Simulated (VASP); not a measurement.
# Ti2AlC (P6_3/mmc) in VASP: notebook

Ti2AlC is run at these levels: PBEsol; tasks: single point.

All numbers are computed with VASP 6.6.1; they aren't measurements. Logs are shortened: lines on timing, memory, paths and dates and some standing lists are left out, and cuts for length are marked.

## (1) The cell of the first run

The structure is hexagonal, space group P6_3/mmc (No. 194). The conventional cell has a = 2.795 Å, b = 2.795 Å, c = 12.546 Å, α = 90.00°, β = 90.00°, γ = 120.00°. Ti (site symmetry 3m) has 3 C at 1.92 Å within 2.5 Å. Within 3.6 Å of Al (site symmetry -6m2) lie 6 Ti at 2.64 Å and 6 Al at 2.79 Å and 6 C at 3.53 Å. Within 2.5 Å of C (site symmetry -3m) lie 6 Ti at 1.92 Å.

## (2) Single point, PBEsol (strain -0.080 along x and y, -0.080 along z)

Contents of INCAR:

```
  PREC = Accurate
  ENCUT = 520
  EDIFF = 1E-6
  ISMEAR = 0
  SIGMA = 0.15
  LREAL = False
  LASPH = True
  NELM = 80
  ALGO = Normal
  ISIF = 2
  LWAVE = False
  LCHARG = False
  GGA = PS
  NBANDS = 41
```

Contents of KPOINTS:

```
Automatic mesh
0
Gamma
  18 18 4
```

Contents of POSCAR:

```
Ti2AlC
1.0
    2.7948767454      0.0000000000      0.0000000000
   -1.3974383727      2.4204342620      0.0000000000
    0.0000000000      0.0000000000     12.5455821139
Ti Al C
4 2 2
Direct
    0.3333333333      0.6666666667      0.0832777519
    0.6666666667      0.3333333333      0.5832777519
    0.6666666667      0.3333333333      0.9167222481
    0.3333333333      0.6666666667      0.4167222481
    0.3333333333      0.6666666667      0.7500000000
    0.6666666667      0.3333333333      0.2500000000
    0.0000000000      0.0000000000      0.0000000000
    0.0000000000      0.0000000000      0.5000000000
```

Potentials or basis: VASP PAW PBE potentials, release 64 (Ti_sv, Al, C).

Started as:

```sh
$ cat potpaw_PBE.64/Ti_sv/POTCAR potpaw_PBE.64/Al/POTCAR potpaw_PBE.64/C/POTCAR > POTCAR
$ mpirun -np 1 vasp_std > vasp.out
```

OUTCAR:

```text
PREC = Accurate
   ENCUT = 520
   EDIFF = 1E-6
   ISMEAR = 0
   LREAL = False
   LASPH = True
   NELM = 80
   ISIF = 2
   GGA = PS

 ion  position               nearest neighbor table
   1  0.333  0.667  0.083-   7 1.92   7 1.92   7 1.92   3 2.64   3 2.64   3 2.64   6 2.64   6 2.64
                             6 2.64
   2  0.667  0.333  0.583-   8 1.92   8 1.92   8 1.92   4 2.64   4 2.64   4 2.64   5 2.64   5 2.64
                             5 2.64
   3  0.667  0.333  0.917-   7 1.92   7 1.92   7 1.92   1 2.64   1 2.64   1 2.64   5 2.64   5 2.64
                             5 2.64
   4  0.333  0.667  0.417-   8 1.92   8 1.92   8 1.92   2 2.64   2 2.64   2 2.64   6 2.64   6 2.64
                             6 2.64
   5  0.333  0.667  0.750-   2 2.64   3 2.64   2 2.64   3 2.64   2 2.64   3 2.64
   6  0.667  0.333  0.250-   1 2.64   4 2.64   1 2.64   4 2.64   1 2.64   4 2.64
   7  0.000  0.000  0.000-   1 1.92   3 1.92   3 1.92   1 1.92   3 1.92   1 1.92
   8  0.000  0.000  0.500-   2 1.92   4 1.92   2 1.92   4 1.92   2 1.92   4 1.92

  LATTYP: Found a hexagonal cell.
 ALAT       =     2.7948767454
 C/A-ratio  =     4.4887783100

  Lattice vectors:

 A1 = (   2.7948767454,   0.0000000000,   0.0000000000)
 A2 = (  -1.3974383727,   2.4204342620,   0.0000000000)
 A3 = (   0.0000000000,   0.0000000000,  12.5455821139)

Analysis of symmetry for initial positions (statically):
=====================================================================
 Subroutine PRICEL returns:
 Original cell was already a primitive cell.

 Routine SETGRP: Setting up the symmetry group for a
 hexagonal supercell.

 Subroutine GETGRP returns: Found 24 space group operations
 (whereof 12 operations were pure point group operations)
 out of a pool of 24 trial point group operations.

The static configuration has the point symmetry D_3d.
 The point group associated with its full space group is D_6h.

Analysis of symmetry for dynamics (positions and initial velocities):
=====================================================================
 Subroutine PRICEL returns:
 Original cell was already a primitive cell.

 Routine SETGRP: Setting up the symmetry group for a
 hexagonal supercell.

 Subroutine GETGRP returns: Found 24 space group operations
 (whereof 12 operations were pure point group operations)
 out of a pool of 24 trial point group operations.

The dynamic configuration has the point symmetry D_3d.
 The point group associated with its full space group is D_6h.

 Subroutine INISYM returns: Found 24 space group operations
 (whereof 12 operations are pure point group operations),
 and found     1 'primitive' translations

----------------------------------------------------------------------------------------

                                     Primitive cell

  volume of cell :      84.8685

  direct lattice vectors                    reciprocal lattice vectors
     2.794876745  0.000000000  0.000000000     0.357797531  0.206574501  0.000000000
    -1.397438373  2.420434262  0.000000000     0.000000000  0.413149002  0.000000000
     0.000000000  0.000000000 12.545582114     0.000000000  0.000000000  0.079709334

  length of vectors
     2.794876745  2.794876745 12.545582114     0.413149002  0.413149002  0.079709334

  position of ions in fractional coordinates (direct lattice)
     0.333333333  0.666666667  0.083277752
     0.666666667  0.333333333  0.583277752
     0.666666667  0.333333333  0.916722248
     0.333333333  0.666666667  0.416722248
     0.333333333  0.666666667  0.750000000
     0.666666667  0.333333333  0.250000000
     0.000000000  0.000000000  0.000000000
     0.000000000  0.000000000  0.500000000

  ion indices of the primitive-cell ions
   primitive index   ion index
                 1           1
                 2           2
                 3           3
                 4           4
                 5           5
                 6           6
                 7           7
                 8           8

----------------------------------------------------------------------------------------

 KPOINTS: Automatic mesh

Automatic generation of k-mesh.
 Grid dimensions read from file:
 generate k-points for:   18   18    4

 Generating k-lattice:

  Cartesian coordinates                     Fractional coordinates (reciprocal lattice)
     0.019877641  0.011476361  0.000000000     0.055555556  0.000000000  0.000000000
     0.000000000  0.022952722  0.000000000     0.000000000  0.055555556  0.000000000
     0.000000000  0.000000000  0.019927334     0.000000000  0.000000000  0.250000000

  Length of vectors
     0.022952722  0.022952722  0.019927334

  Shift w.r.t. Gamma in fractional coordinates (k-lattice)
     0.000000000  0.000000000  0.000000000

 Subroutine IBZKPT returns following result:
 ===========================================

 Found    111 irreducible k-points:

 Following reciprocal coordinates:
            Coordinates               Weight
  0.000000  0.000000  0.000000      1.000000
  0.055556  0.000000  0.000000      6.000000
  0.111111  0.000000  0.000000      6.000000
  0.166667 -0.000000  0.000000      6.000000
  0.222222  0.000000  0.000000      6.000000
  0.277778  0.000000  0.000000      6.000000
[... 16 lines left out ...]
  0.333333  0.111111  0.000000     12.000000
  0.388889  0.111111  0.000000     12.000000
 [... further k-points ...]
   k-points           NKPTS =    111   k-points in BZ     NKDIM =    111   number of bands    NBANDS=     41
   number of dos      NEDOS =    301   number of ions     NIONS =      8
   total plane-waves  NPLWV =  55296
   dimension x,y,z NGX =    24 NGY =   24 NGZ =   96
   dimension x,y,z NGXF=    48 NGYF=   48 NGZF=  192
   ions per type =               4   2   2
   NGX,Y,Z   is equivalent  to a cutoff of  14.28, 14.28, 12.72 a.u.
   NGXF,Y,Z  is equivalent  to a cutoff of  28.55, 28.55, 25.44 a.u.
 SYSTEM =  unknown system
   PREC   = accura    normal or accurate (medium, high low for compatibility)
   ISTART =      0    job   : 0-new  1-cont  2-samecut
   ICHARG =      2    charge: 1-file 2-atom 10-const
   ISPIN  =      1    spin polarized calculation?
   LNONCOLLINEAR =      F non collinear calculations
   LSORBIT =      F    spin-orbit coupling
   LASPH  =      T    aspherical Exc in radial PAW
   ENCUT  =  520.0 eV  38.22 Ry    6.18 a.u.   5.20  5.20 23.33*2*pi/ulx,y,z
   NELM   =     80;   NELMIN=  2; NELMDL= -5     # of ELM steps
   EDIFF  = 0.1E-05   stopping-criterion for ELM
   LREAL  =      F    real-space projection
   EDIFFG = 0.1E-04   stopping-criterion for IOM
   NSW    =      0    number of steps for IOM
   IBRION =     -1    ionic relax: 0-MD 1-quasi-New 2-CG
   NFREE  =      0    steps in history (QN), initial steepest desc. (CG)
   ISIF   =      2    stress and relaxation
   ISYM   =      2    0-nonsym 1-usesym 2-fastsym
   POTIM  = 0.5000    time-step for ionic-motion
   TEBEG  =    0.0;   TEEND  =   0.0 temperature during run
   PSTRESS=    0.0 pullay stress
   NELECT =      62.0000    total number of electrons
   NUPDOWN=      -1.0000    fix difference up-down
   EMIN   =  10.00;   EMAX   =-10.00  energy-range for DOS
   EFERMI =   0.00;   METHOD = LEGACY
   ISMEAR =     0;   SIGMA  =   0.15  broadening in eV -4-tet -1-fermi 0-gaus
   EFERMI_NEDOS =   21; number of points for ismear=-14 and -15
   IALGO  =     38    algorithm
   IMIX   =      4    mixing-type and parameters
     AMIX     =   0.40;   BMIX     =  1.00
     AMIX_MAG =   1.60;   BMIX_MAG =  1.00
  volume/ion in A,a.u.               =      10.61        71.59
  Fermi-wavevector in a.u.,A,eV,Ry     =   1.474427  2.786262 29.578162  2.173934
  Thomas-Fermi vector in A             =   2.589199
   LORBIT       =      0    0 simple, 1 ext, 2 COOP (PROOUT), +10 PAW based schemes
   GGA     = PS    functional components
   LHFCALC =     F    Hartree Fock is set to
   AEXX    =    0.0000 exact exchange contribution
   IVDW    =     0    specifies the selected vdW correction
   LEPSILON=     F    determine dielectric tensor
   LRPA    =     F    only Hartree local field effects (RPA)
 non-spin polarized calculation
 Gauss-broadening in eV      SIGMA  =   0.15
  energy-cutoff  :      520.00
  volume of cell :       84.87
 maximum number of plane-waves:      2313
 NGX is ok and might be reduce to    24
   NGX = 11   NGY = 11   NGZ = 47

 number of electron      61.9999989 magnetization

 Free energy of the ion-electron system (eV)
  ---------------------------------------------------
  ext. energy  EPLUGINS =         0.00000000
  ---------------------------------------------------
  free energy    TOTEN  =       -62.58223023 eV

  energy without entropy =      -62.55870986  energy(sigma->0) =      -62.57047004

 E-fermi :  10.8308     XC(G=0): -12.7806

 val. band max:       10.8285585226   @ k =   0.2778   0.0556   0.5000
 cond. band min:      10.8373670296   @ k =   0.1111   0.1111   0.0000
 fundamental gap:      0.0088085070
 Fermi energy:        10.8308063005

 k-point     1 :       0.0000    0.0000    0.0000
  band No.  band energies     occupation
      1     -44.6876      2.00000
      2     -44.6873      2.00000
      3     -44.4607      2.00000
      4     -44.4604      2.00000
      5     -21.7009      2.00000
      6     -21.6915      2.00000
[... 33 lines left out ...]
     40      14.6414      0.00000
     41      14.7244      0.00000

 k-point     2 :       0.0556    0.0000    0.0000
  band No.  band energies     occupation
      1     -44.6816      2.00000
      2     -44.6813      2.00000
      3     -44.4576      2.00000
      4     -44.4573      2.00000
      5     -21.6932      2.00000
      6     -21.6840      2.00000
[... 957 lines left out ...]
     40      15.2602      0.00000
     41      15.3541      0.00000

 k-point    24 :       0.3889    0.1111    0.0000
  band No.  band energies     occupation
      1     -44.4577      2.00000
      2     -44.4576      2.00000
      3     -44.3817      2.00000
      4     -44.3815      2.00000
      5     -21.6591      2.00000
      6     -21.6573      2.00000
[... 33 lines left out ...]
     40      15.2727      0.00000
     41      15.6515      0.00000

 [... further k-points ...]

------------------------ aborting loop because EDIFF is reached ----------------------------------------

  FORCE on cell =-STRESS in cart. coord.  units (eV):
  Direction    XX          YY          ZZ          XY          YZ          ZX
  --------------------------------------------------------------------------------------
  -------------------------------------------------------------------------------------
  Total       36.4354249     36.4354249     38.2261484      0.0000000      0.0000000      0.0000000
  in kB      687.8403539    687.8403539    721.6462428      0.0000000      0.0000000      0.0000000
  external PRESSURE =     699.1089835 kB  Pullay stress =       0.0000000 kB

 VOLUME and BASIS-vectors are now :
 -----------------------------------------------------------------------------
  energy-cutoff  :      520.00
  volume of cell :       84.87
      direct lattice vectors                 reciprocal lattice vectors
     2.794876745  0.000000000  0.000000000     0.357797531  0.206574501  0.000000000
    -1.397438373  2.420434262  0.000000000     0.000000000  0.413149002  0.000000000
     0.000000000  0.000000000 12.545582114     0.000000000  0.000000000  0.079709334

 POSITION                                       TOTAL-FORCE (eV/Angst)
 -----------------------------------------------------------------------------------
     -0.00000      1.61362      1.04477        -0.000000      0.000000      3.559322
      1.39744      0.80681      7.31756        -0.000000     -0.000000      3.559322
      1.39744      0.80681     11.50081         0.000000     -0.000000     -3.559322
     -0.00000      1.61362      5.22802        -0.000000      0.000000     -3.559322
     -0.00000      1.61362      9.40919         0.000000     -0.000000      0.000000
      1.39744      0.80681      3.13640         0.000000      0.000000     -0.000000
      0.00000      0.00000      0.00000         0.000000     -0.000000      0.000000
      0.00000      0.00000      6.27279         0.000000     -0.000000      0.000000
 -----------------------------------------------------------------------------------
    total drift:                               -0.000000      0.000000     -0.000000

  FREE ENERGIE OF THE ION-ELECTRON SYSTEM (eV)
  ---------------------------------------------------
  free  energy   TOTEN  =       -62.5822302259 eV

  energy  without entropy=      -62.5587098636  energy(sigma->0) =      -62.57047004
```

Wall time 3.2 min (1 thread of Intel Xeon 6975P-C (Granite Rapids), shared host); peak memory 0.43 GiB.

Results:

- Free energy: -62.5822 eV
- Pressure: 69.9 GPa
- Largest force: 3.559 eV/Å
- Band gap on the k mesh: zero (bands 31 and 32 overlap by 1.98 eV)

Forces on the atoms (eV/Å):
```
Ti   0.000  0.000  3.559
Ti   0.000  0.000  3.559
Ti   0.000  0.000 -3.559
Ti   0.000  0.000 -3.559
Al   0.000  0.000  0.000
Al   0.000  0.000  0.000
C    0.000  0.000  0.000
C    0.000  0.000  0.000
```

Caveat: the cell differs from its parent crystal (strain -0.080 along x and y, -0.080 along z); the cell stands under pressure; the PAW data sets were made with another functional, which shifts forces and pressure a little.

## (3) Single point, PBEsol (strain -0.080 along x and y, -0.040 along z)

Contents of INCAR:

```
SYSTEM = Ti2AlC
PREC     = Accurate       ! precision mode
ENCUT    = 520            ! plane-wave cutoff, eV
EDIFF    = 1E-6           ! SCF threshold, eV
ISMEAR   = 0              ! smearing method
SIGMA    = 0.15           ! smearing width, eV
LREAL    = .False.        ! projectors in reciprocal space
LASPH    = .True.         ! aspherical terms in the spheres
NELM     = 100            ! most SCF steps
ALGO     = Normal         ! electronic algorithm
ISIF     = 2              ! what is computed and relaxed
LWAVE    = .False.        ! write WAVECAR
LCHARG   = .True.         ! write CHGCAR
GGA      = PS             ! functional
LELF     = .True.         ! ELF
LVHAR    = .True.       
NBANDS   = 41             ! bands
```

Contents of KPOINTS:

```
Automatic mesh
0
Gamma
  18 18 4
  0 0 0
```

Edit POSCAR of step 2 so:

```diff
@@ -4,3 +4,3 @@
    -1.3974383727      2.4204342620      0.0000000000
-    0.0000000000      0.0000000000     12.5455821139
+    0.0000000000      0.0000000000     13.0910422058
 Ti Al C
```

Potentials or basis: VASP PAW PBE potentials, release 64 (Ti_sv, Al, C).

Started as:

```sh
$ cat potpaw_PBE.64/Ti_sv/POTCAR potpaw_PBE.64/Al/POTCAR potpaw_PBE.64/C/POTCAR > POTCAR
$ mpirun -np 1 vasp_std > vasp.out
```

Run time: 3.9 min. Hardware: 1 thread of Intel Xeon 6975P-C (Granite Rapids), shared host; peak memory 0.45 GiB.

The run converged. Its results:

* Free energy: -63.9313 eV
* Pressure: 53.2 GPa
* Largest force: 2.560 eV/Å
* Band gap on the k mesh: zero (bands 31 and 32 overlap by 2.08 eV)

Forces in eV/Å, atoms in the order of the input:
```
Ti   0.000  0.000  2.560
Ti   0.000  0.000  2.560
Ti   0.000  0.000 -2.560
Ti   0.000  0.000 -2.560
Al   0.000  0.000  0.000
Al   0.000  0.000  0.000
C    0.000  0.000  0.000
C    0.000  0.000  0.000
```

Stress tensor (GPa, compression positive):
```
56.95  0.00  0.00
 0.00 56.95  0.00
 0.00  0.00 45.61
```

Levels at points of the mesh, in eV from the Fermi level:
```tsv
k point	band 30	band 31	band 32	band 33	band 34	band 35
(0.00, 0.00, 0.00)	0.52	1.21	1.21	1.23	1.23	2.51
(0.50, 0.00, 0.00)	-1.72	-0.56	-0.49	1.99	2.71	3.07
(0.00, 0.00, 0.50)	0.38	1.22	1.22	1.22	1.22	2.53
(0.50, 0.00, 0.50)	-1.78	-0.52	-0.52	2.35	2.35	3.18
```

Caveat: the cell differs from its parent crystal (strain -0.080 along x and y, -0.040 along z); the stress differs along the axes, from 46 to 57 GPa; the PAW data sets were made with another functional, which shifts forces and pressure a little.

## (4) Single point, PBEsol (strain -0.080 along x and y, +0.000 along z)

Contents of INCAR:

```
SYSTEM = Ti2AlC
  PREC = Accurate
  ENCUT = 520
  EDIFF = 1E-6
  ISMEAR = 0
  SIGMA = 0.15
  LREAL = .False.
  LASPH = .True.
  NELM = 80
  ALGO = Normal
  ISIF = 2
  LWAVE = .False.
  LCHARG = .False.
  GGA = PS
  NBANDS = 41
```

Contents of KPOINTS:

```
regular mesh
0
Gamma
  18 18 4
  0 0 0
```

Edit POSCAR of step 3 so:

```diff
@@ -4,3 +4,3 @@
    -1.3974383727      2.4204342620      0.0000000000
-    0.0000000000      0.0000000000     13.0910422058
+    0.0000000000      0.0000000000     13.6365022977
 Ti Al C
```

Started as:

```sh
$ cat potpaw_PBE.64/Ti_sv/POTCAR potpaw_PBE.64/Al/POTCAR potpaw_PBE.64/C/POTCAR > POTCAR
$ mpirun -np 1 vasp_std > vasp.out
```

Wall time 4.6 min (1 thread of Intel Xeon 6975P-C (Granite Rapids), shared host); peak memory 0.47 GiB.

The run converged. Its results:

```yaml
Free_energy: -64.7282 eV
Pressure: 39.3 GPa
Largest_force: 1.786 eV/Å
Band_gap_on_the_k_mesh: zero (bands 31 and 32 overlap by 2.10 eV)
```

Forces on the atoms (eV/Å):
```
Ti   0.000  0.000  1.786
Ti   0.000  0.000  1.786
Ti   0.000  0.000 -1.786
Ti   0.000  0.000 -1.786
Al   0.000  0.000  0.000
Al   0.000  0.000  0.000
C    0.000  0.000  0.000
C    0.000  0.000  0.000
```

Stress tensor (GPa, compression positive):
```
46.76  0.00  0.00
 0.00 46.76  0.00
 0.00  0.00 24.49
```

Levels at points of the mesh, in eV from the Fermi level:
| k point | band 29 | band 30 | band 31 | band 32 | band 33 | band 34 | band 35 | band 36 |
| --- | --- | --- | --- | --- | --- | --- | --- | --- |
| (0.00, 0.00, 0.00) | -0.12 | 0.20 | 1.25 | 1.25 | 1.26 | 1.26 | 2.51 | 2.51 |
| (0.50, 0.00, 0.00) | -1.83 | -1.67 | -0.52 | -0.47 | 1.81 | 2.51 | 3.01 | 3.17 |
| (0.00, 0.00, 0.50) | 0.05 | 0.05 | 1.25 | 1.25 | 1.25 | 1.25 | 2.52 | 2.52 |
| (0.50, 0.00, 0.50) | -1.74 | -1.74 | -0.49 | -0.49 | 2.15 | 2.15 | 3.08 | 3.08 |

Caveat: the cell differs from its parent crystal (strain -0.080 along x and y, +0.000 along z); the stress differs along the axes, from 24 to 47 GPa; the PAW data sets were made with another functional, which shifts forces and pressure a little.

## (5) Summary

```csv
cell,gap on the mesh (eV),pressure (GPa),largest force (eV/Å)
"a = 2.795, b = 2.795, c = 12.546 Å, angles 90.0, 90.0, 120.0°, 8 atoms",none,69.9,3.56
"a = 2.795, b = 2.795, c = 13.091 Å, angles 90.0, 90.0, 120.0°, 8 atoms",none,53.2,2.56
"a = 2.795, b = 2.795, c = 13.637 Å, angles 90.0, 90.0, 120.0°, 8 atoms",none,39.3,1.79
```

Alike in all rows: task single point; level PBEsol; potentials or basis VASP PAW PBE potentials, release 64 (Ti_sv, Al, C); no spin polarisation; k mesh 18 × 18 × 4; cutoff (eV) 520; smearing gaussian 0.15 eV.

Caveats: the PAW data sets were made with another functional, which shifts forces and pressure a little; the cell stands under pressure (at least some runs); the stress differs along the axes, from 46 to 57 GPa (at least some runs); the stress differs along the axes, from 24 to 47 GPa (at least some runs).

Absolute energies hang on the potentials; compare differences alone.

The gap in the log of VASP goes by the Fermi energy; the results here count the filled bands.